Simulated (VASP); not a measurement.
# ScIn (P4/mmm) in VASP: further runs

The runs below take ScIn through single point, with PBEsol.

All numbers are computed with VASP 6.6.1; they aren't measurements. Logs are shortened: lines on timing, memory, paths and dates and some standing lists are left out, and cuts for length are marked.

**1. The cell of the first run**

It takes space group P4/mmm (No. 123, tetragonal). Conventional cell: a = 2.680 Å, b = 2.680 Å, c = 3.734 Å, α = 90.00°, β = 90.00°, γ = 90.00°. Sc (site symmetry 4/mmm) has 8 In at 2.66 Å and 4 Sc at 2.68 Å within 3.5 Å. Within 3.5 Å of In (site symmetry 4/mmm) lie 8 Sc at 2.66 Å and 4 In at 2.68 Å.

**2. Single point, PBEsol, collinear spin (13.41 Å³/atom)**

INCAR reads:

```
SYSTEM = ScIn
  PREC = Accurate
  ENCUT = 520
  EDIFF = 1E-6
  ISMEAR = -1
  SIGMA = 0.05
  LREAL = .False.
  LASPH = .True.
  NELM = 150
  ALGO = Normal
  ISIF = 2
  LWAVE = .False.
  LCHARG = .True.
  ISPIN = 2
  MAGMOM = 1 0
  LORBIT = 11
  LMAXMIX = 4
  GGA = PS
  LELF = .True.
  LVHAR = .True.
  NBANDS = 23
```

KPOINTS reads:

```
Automatic mesh
0
Gamma
  11 11 8
  0 0 0
```

POSCAR reads:

```
ScIn
1.0
    2.6803033048      0.0000000000      0.0000000000
    0.0000000000      2.6803033048      0.0000000000
    0.0000000000      0.0000000000      3.7338564812
Sc In
1 1
Direct
    0.0000000000      0.0000000000      0.0000000000
    0.5000000000      0.5000000000      0.5000000000
```

Potentials or basis: VASP PAW PBE potentials, release 64 (Sc_sv, In_d).

The run is started by

```sh
cat potpaw_PBE.64/Sc_sv/POTCAR potpaw_PBE.64/In_d/POTCAR > POTCAR
mpirun -np 1 vasp_std > vasp.out
```

OUTCAR:

```text
SYSTEM = ScIn
   PREC = Accurate
   ENCUT = 520
   EDIFF = 1E-6
   ISMEAR = -1
   LREAL = .False.
   LASPH = .True.
   NELM = 150
   ISIF = 2
   ISPIN = 2
   LORBIT = 11
   GGA = PS

 ion  position               nearest neighbor table
   1  0.000  0.000  0.000-   2 2.66   2 2.66   2 2.66   2 2.66   2 2.66   2 2.66   2 2.66   2 2.66

   2  0.500  0.500  0.500-   1 2.66   1 2.66   1 2.66   1 2.66   1 2.66   1 2.66   1 2.66   1 2.66

  LATTYP: Found a simple tetragonal cell.
 ALAT       =     2.6803033048
 C/A-ratio  =     1.3930723715

  Lattice vectors:

 A1 = (   2.6803033048,   0.0000000000,   0.0000000000)
 A2 = (   0.0000000000,   2.6803033048,   0.0000000000)
 A3 = (   0.0000000000,   0.0000000000,   3.7338564812)

Analysis of symmetry for initial positions (statically):
=====================================================================
 Subroutine PRICEL returns:
 Original cell was already a primitive cell.

 Routine SETGRP: Setting up the symmetry group for a
 simple tetragonal supercell.

 Subroutine GETGRP returns: Found 16 space group operations
 (whereof 16 operations were pure point group operations)
 out of a pool of 16 trial point group operations.

The static configuration has the point symmetry D_4h.

Analysis of symmetry for dynamics (positions and initial velocities):
=====================================================================
 Subroutine PRICEL returns:
 Original cell was already a primitive cell.

 Routine SETGRP: Setting up the symmetry group for a
 simple tetragonal supercell.

 Subroutine GETGRP returns: Found 16 space group operations
 (whereof 16 operations were pure point group operations)
 out of a pool of 16 trial point group operations.

The dynamic configuration has the point symmetry D_4h.

Analysis of structural, dynamic, and magnetic symmetry:
=====================================================================
 Subroutine PRICEL returns:
 Original cell was already a primitive cell.

 Routine SETGRP: Setting up the symmetry group for a
 simple tetragonal supercell.

 Subroutine GETGRP returns: Found 16 space group operations
 (whereof 16 operations were pure point group operations)
 out of a pool of 16 trial point group operations.

The overall configuration has the point symmetry D_4h.

 Subroutine INISYM returns: Found 16 space group operations
 (whereof 16 operations are pure point group operations),
 and found     1 'primitive' translations

[... 115 lines left out ...]
  volume/ion in A,a.u.               =      13.41        90.51
  Fermi-wavevector in a.u.,A,eV,Ry     =   1.577503  2.981048 33.858294  2.488514
  Thomas-Fermi vector in A             =   2.678175
   LORBIT       =     11    0 simple, 1 ext, 2 COOP (PROOUT), +10 PAW based schemes
   GGA     = PS    functional components
   LHFCALC =     F    Hartree Fock is set to
   AEXX    =    0.0000 exact exchange contribution
   IVDW    =     0    specifies the selected vdW correction
   LEPSILON=     F    determine dielectric tensor
   LRPA    =     F    only Hartree local field effects (RPA)
 spin polarized calculation
  energy-cutoff  :      520.00
  volume of cell :       26.82
 maximum number of plane-waves:       742
 NGX is ok and might be reduce to    20
   NGX =  9   NGY =  9   NGZ = 13

 number of electron      24.0000010 magnetization       0.0013880

 number of electron      24.0000010 magnetization      -0.0002190

 Free energy of the ion-electron system (eV)
  ---------------------------------------------------
  ext. energy  EPLUGINS =         0.00000000
  ---------------------------------------------------
  free energy    TOTEN  =        -7.31773071 eV

  energy without entropy =       -7.30566360  energy(sigma->0) =       -7.31169715

 E-fermi :  12.6867     XC(G=0): -13.4359

 val. band max:       12.6658712643   @ k =   0.3636   0.0909   0.0000
 cond. band min:      12.6935956785   @ k =   0.1818   0.0909   0.2500
 fundamental gap:      0.0277244143
 Fermi energy:        12.6866677260

 spin component 1

 k-point     1 :       0.0000    0.0000    0.0000
  band No.  band energies     occupation
      1     -35.5232      1.00000
      2     -14.5355      1.00000
      3     -13.6865      1.00000
      4     -13.6865      1.00000
      5      -3.5899      1.00000
      6      -3.0845      1.00000
[... 613 lines left out ...]
     22      29.6233      0.00000
     23      33.1604      0.00000

 [... further k-points ...]

 spin component 2

 k-point     1 :       0.0000    0.0000    0.0000
  band No.  band energies     occupation
      1     -35.5233      1.00000
      2     -14.5355      1.00000
      3     -13.6866      1.00000
      4     -13.6866      1.00000
      5      -3.5899      1.00000
      6      -3.0845      1.00000
[... 613 lines left out ...]
     22      29.6232      0.00000
     23      33.1604      0.00000

 [... further k-points ...]

------------------------ aborting loop because EDIFF is reached ----------------------------------------

  FORCE on cell =-STRESS in cart. coord.  units (eV):
  Direction    XX          YY          ZZ          XY          YZ          ZX
  --------------------------------------------------------------------------------------
  -------------------------------------------------------------------------------------
  Total       16.2682905     16.2682905     16.2913433      0.0000000      0.0000000      0.0000000
  in kB      971.6883498    971.6883498    973.0652744      0.0000000      0.0000000      0.0000000
  external PRESSURE =     972.1473247 kB  Pullay stress =       0.0000000 kB

 VOLUME and BASIS-vectors are now :
 -----------------------------------------------------------------------------
  energy-cutoff  :      520.00
  volume of cell :       26.82
      direct lattice vectors                 reciprocal lattice vectors
     2.680303305  0.000000000  0.000000000     0.373092104  0.000000000  0.000000000
     0.000000000  2.680303305  0.000000000     0.000000000  0.373092104  0.000000000
     0.000000000  0.000000000  3.733856481     0.000000000  0.000000000  0.267819614

 POSITION                                       TOTAL-FORCE (eV/Angst)
 -----------------------------------------------------------------------------------
      0.00000      0.00000      0.00000         0.000000      0.000000      0.000000
      1.34015      1.34015      1.86693         0.000000      0.000000      0.000000
 -----------------------------------------------------------------------------------
    total drift:                               -0.000000      0.000000      0.000000

  FREE ENERGIE OF THE ION-ELECTRON SYSTEM (eV)
  ---------------------------------------------------
  free  energy   TOTEN  =        -7.3177307105 eV

  energy  without entropy=       -7.3056635993  energy(sigma->0) =       -7.31169715

 total charge

# of ion       s       p       d       tot
------------------------------------------
    1        2.291   6.287   1.738  10.316
    2        1.007   1.391   9.912  12.310
--------------------------------------------------
tot          3.298   7.678  11.650  22.626

 magnetization (x)

# of ion       s       p       d       tot
------------------------------------------
    1       -0.000  -0.000  -0.000  -0.000
    2        0.000   0.000  -0.000   0.000
--------------------------------------------------
tot          0.000  -0.000  -0.000  -0.000
```

OSZICAR:

```text
N       E                     dE             d eps       ncg     rms          rms(c)
DAV:   1     0.203656517174E+03    0.20366E+03   -0.10568E+04 10275   0.145E+03
DAV:   2     0.450036386675E+01   -0.19916E+03   -0.19282E+03  9681   0.373E+02
DAV:   3    -0.763496316569E+01   -0.12135E+02   -0.12025E+02 11242   0.104E+02
[... 11 lines left out ...]
DAV:  15    -0.731769520105E+01   -0.34097E-04   -0.79979E-05 12399   0.428E-02    0.136E-02
DAV:  16    -0.731771579308E+01   -0.20592E-04   -0.72293E-05 13153   0.401E-02    0.944E-03
DAV:  17    -0.731772769434E+01   -0.11901E-04   -0.90030E-05 12559   0.446E-02    0.464E-03
DAV:  18    -0.731773033756E+01   -0.26432E-05   -0.26705E-05 13593   0.252E-02    0.237E-03
DAV:  19    -0.731773071054E+01   -0.37298E-06   -0.13424E-06  9182   0.715E-03
   1 F= -.73177307E+01 E0= -.73116972E+01  d E =-.120671E-01  mag=    -0.0001
```

stdout:

```text
POSCAR found type information on POSCAR ScIn
 POSCAR found :  2 types and       2 ions
 scaLAPACK will be used
 -----------------------------------------------------------------------------
|                                                                             |
|                                                                             |
|     You enforced a specific xc type in the INCAR file but a different       |
|     I HOPE YOU KNOW WHAT YOU ARE DOING!                                     |
|                                                                             |
 -----------------------------------------------------------------------------

 LDA part: xc-table for (Slater+PW92), standard interpolation
 POSCAR, INCAR and KPOINTS ok, starting setup
 FFT: planning ... GRIDC
 FFT: planning ... GRID_SOFT
 FFT: planning ... GRID
 WAVECAR not read
 entering main loop
```

It took 3.9 min on 1 thread of Oxide Virtual Turin-like, shared host; peak memory 0.19 GiB.

What came out:

```
Free energy                                           : -7.3177 eV
Pressure                                              : 97.2 GPa
Band gap on the k mesh                                : zero (filled and empty bands overlap)
Net moment                                            : 0.00 μB per cell
Valence electrons inside the program's atomic spheres : Sc 10.32; In 12.31
```

Stress tensor (GPa, compression positive):
```
97.17  0.00  0.00
 0.00 97.17  0.00
 0.00  0.00 97.31
```

Levels at points of the mesh, in eV from the Fermi level:
Spin up:
```csv
k point,band 10,band 11,band 12,band 13,band 14,band 15
"(0.00, 0.00, 0.00)",-11.37,-1.10,-0.52,0.53,4.26,4.26
"(0.00, 0.00, 0.50)",-9.00,-5.72,-0.78,1.39,2.73,2.73
```
Spin down:
```tsv
k point	band 8	band 9	band 10	band 11	band 12	band 13	band 14	band 15	band 16	band 17
(0.00, 0.00, 0.00)	-14.79	-14.46	-11.37	-1.10	-0.52	0.53	4.26	4.26	5.69	9.53
(0.00, 0.00, 0.50)	-14.71	-14.46	-9.00	-5.72	-0.78	1.39	2.73	2.73	5.61	13.48
```

Caveat: the cell stands under pressure; the PAW data sets were made with another functional, which shifts forces and pressure a little; spin-orbit coupling is left out, which moves the levels of the heavy elements.

**3. Single point, PBEsol, collinear spin**

This run uses another cell than the first one, of 15.65 Å³/atom.

INCAR reads:

```
PREC = Accurate ; ENCUT = 520
EDIFF = 1E-6 ; ISMEAR = -1
SIGMA = 0.05 ; LREAL = False
LASPH = True ; NELM = 150
ALGO = Normal ; ISIF = 2
LWAVE = False ; LCHARG = False
ISPIN = 2 ; MAGMOM = 1 0
LORBIT = 11 ; LMAXMIX = 4
GGA = PS ; NBANDS = 23
```

KPOINTS reads:

```
regular mesh
0
Gamma
  11 11 8
```

POSCAR reads:

```
ScIn
1.0
    2.8368031900      0.0000000000      0.0000000000
    0.0000000000      2.8368031900      0.0000000000
    0.0000000000      0.0000000000      3.8887845350
Sc In
1 1
Direct
    0.0000000000      0.0000000000      0.0000000000
    0.5000000000      0.5000000000      0.5000000000
```

Potentials or basis: VASP PAW PBE potentials, release 64 (Sc_sv, In_d).

The run is started by

```sh
cat potpaw_PBE.64/Sc_sv/POTCAR potpaw_PBE.64/In_d/POTCAR > POTCAR
mpirun -np 1 vasp_std > vasp.out
```

It took 5.8 min on 1 thread of Oxide Virtual Turin-like, shared host; peak memory 0.21 GiB.

The run converged. Its results:

- Free energy: -9.2667 eV
- Pressure: 47.5 GPa
- Band gap on the k mesh: zero (filled and empty bands overlap)
- Net moment: 0.00 μB per cell
- Valence electrons inside the program's atomic spheres: Sc 9.94; In 12.01

Stress tensor (GPa, compression positive):
```
47.46  0.00  0.00
 0.00 47.46  0.00
 0.00  0.00 47.64
```

Levels at points of the mesh, in eV from the Fermi level:
Spin up:
| k point | band 9 | band 10 | band 11 | band 12 | band 13 | band 14 | band 15 | band 16 |
| --- | --- | --- | --- | --- | --- | --- | --- | --- |
| (0.00, 0.00, 0.00) | -14.26 | -10.55 | -1.01 | -0.34 | 0.21 | 3.64 | 3.64 | 4.79 |
| (0.00, 0.00, 0.50) | -14.26 | -8.60 | -5.54 | -0.48 | 1.53 | 2.37 | 2.37 | 4.73 |
Spin down:
```tsv
k point	band 10	band 11	band 12	band 13	band 14	band 15
(0.00, 0.00, 0.00)	-10.55	-1.01	-0.34	0.21	3.64	3.64
(0.00, 0.00, 0.50)	-8.60	-5.54	-0.48	1.53	2.37	2.37
```

Caveat: the cell stands under pressure; the PAW data sets were made with another functional, which shifts forces and pressure a little; spin-orbit coupling is left out, which moves the levels of the heavy elements.

The gap in the log of VASP goes by the Fermi energy; the results here count the filled bands.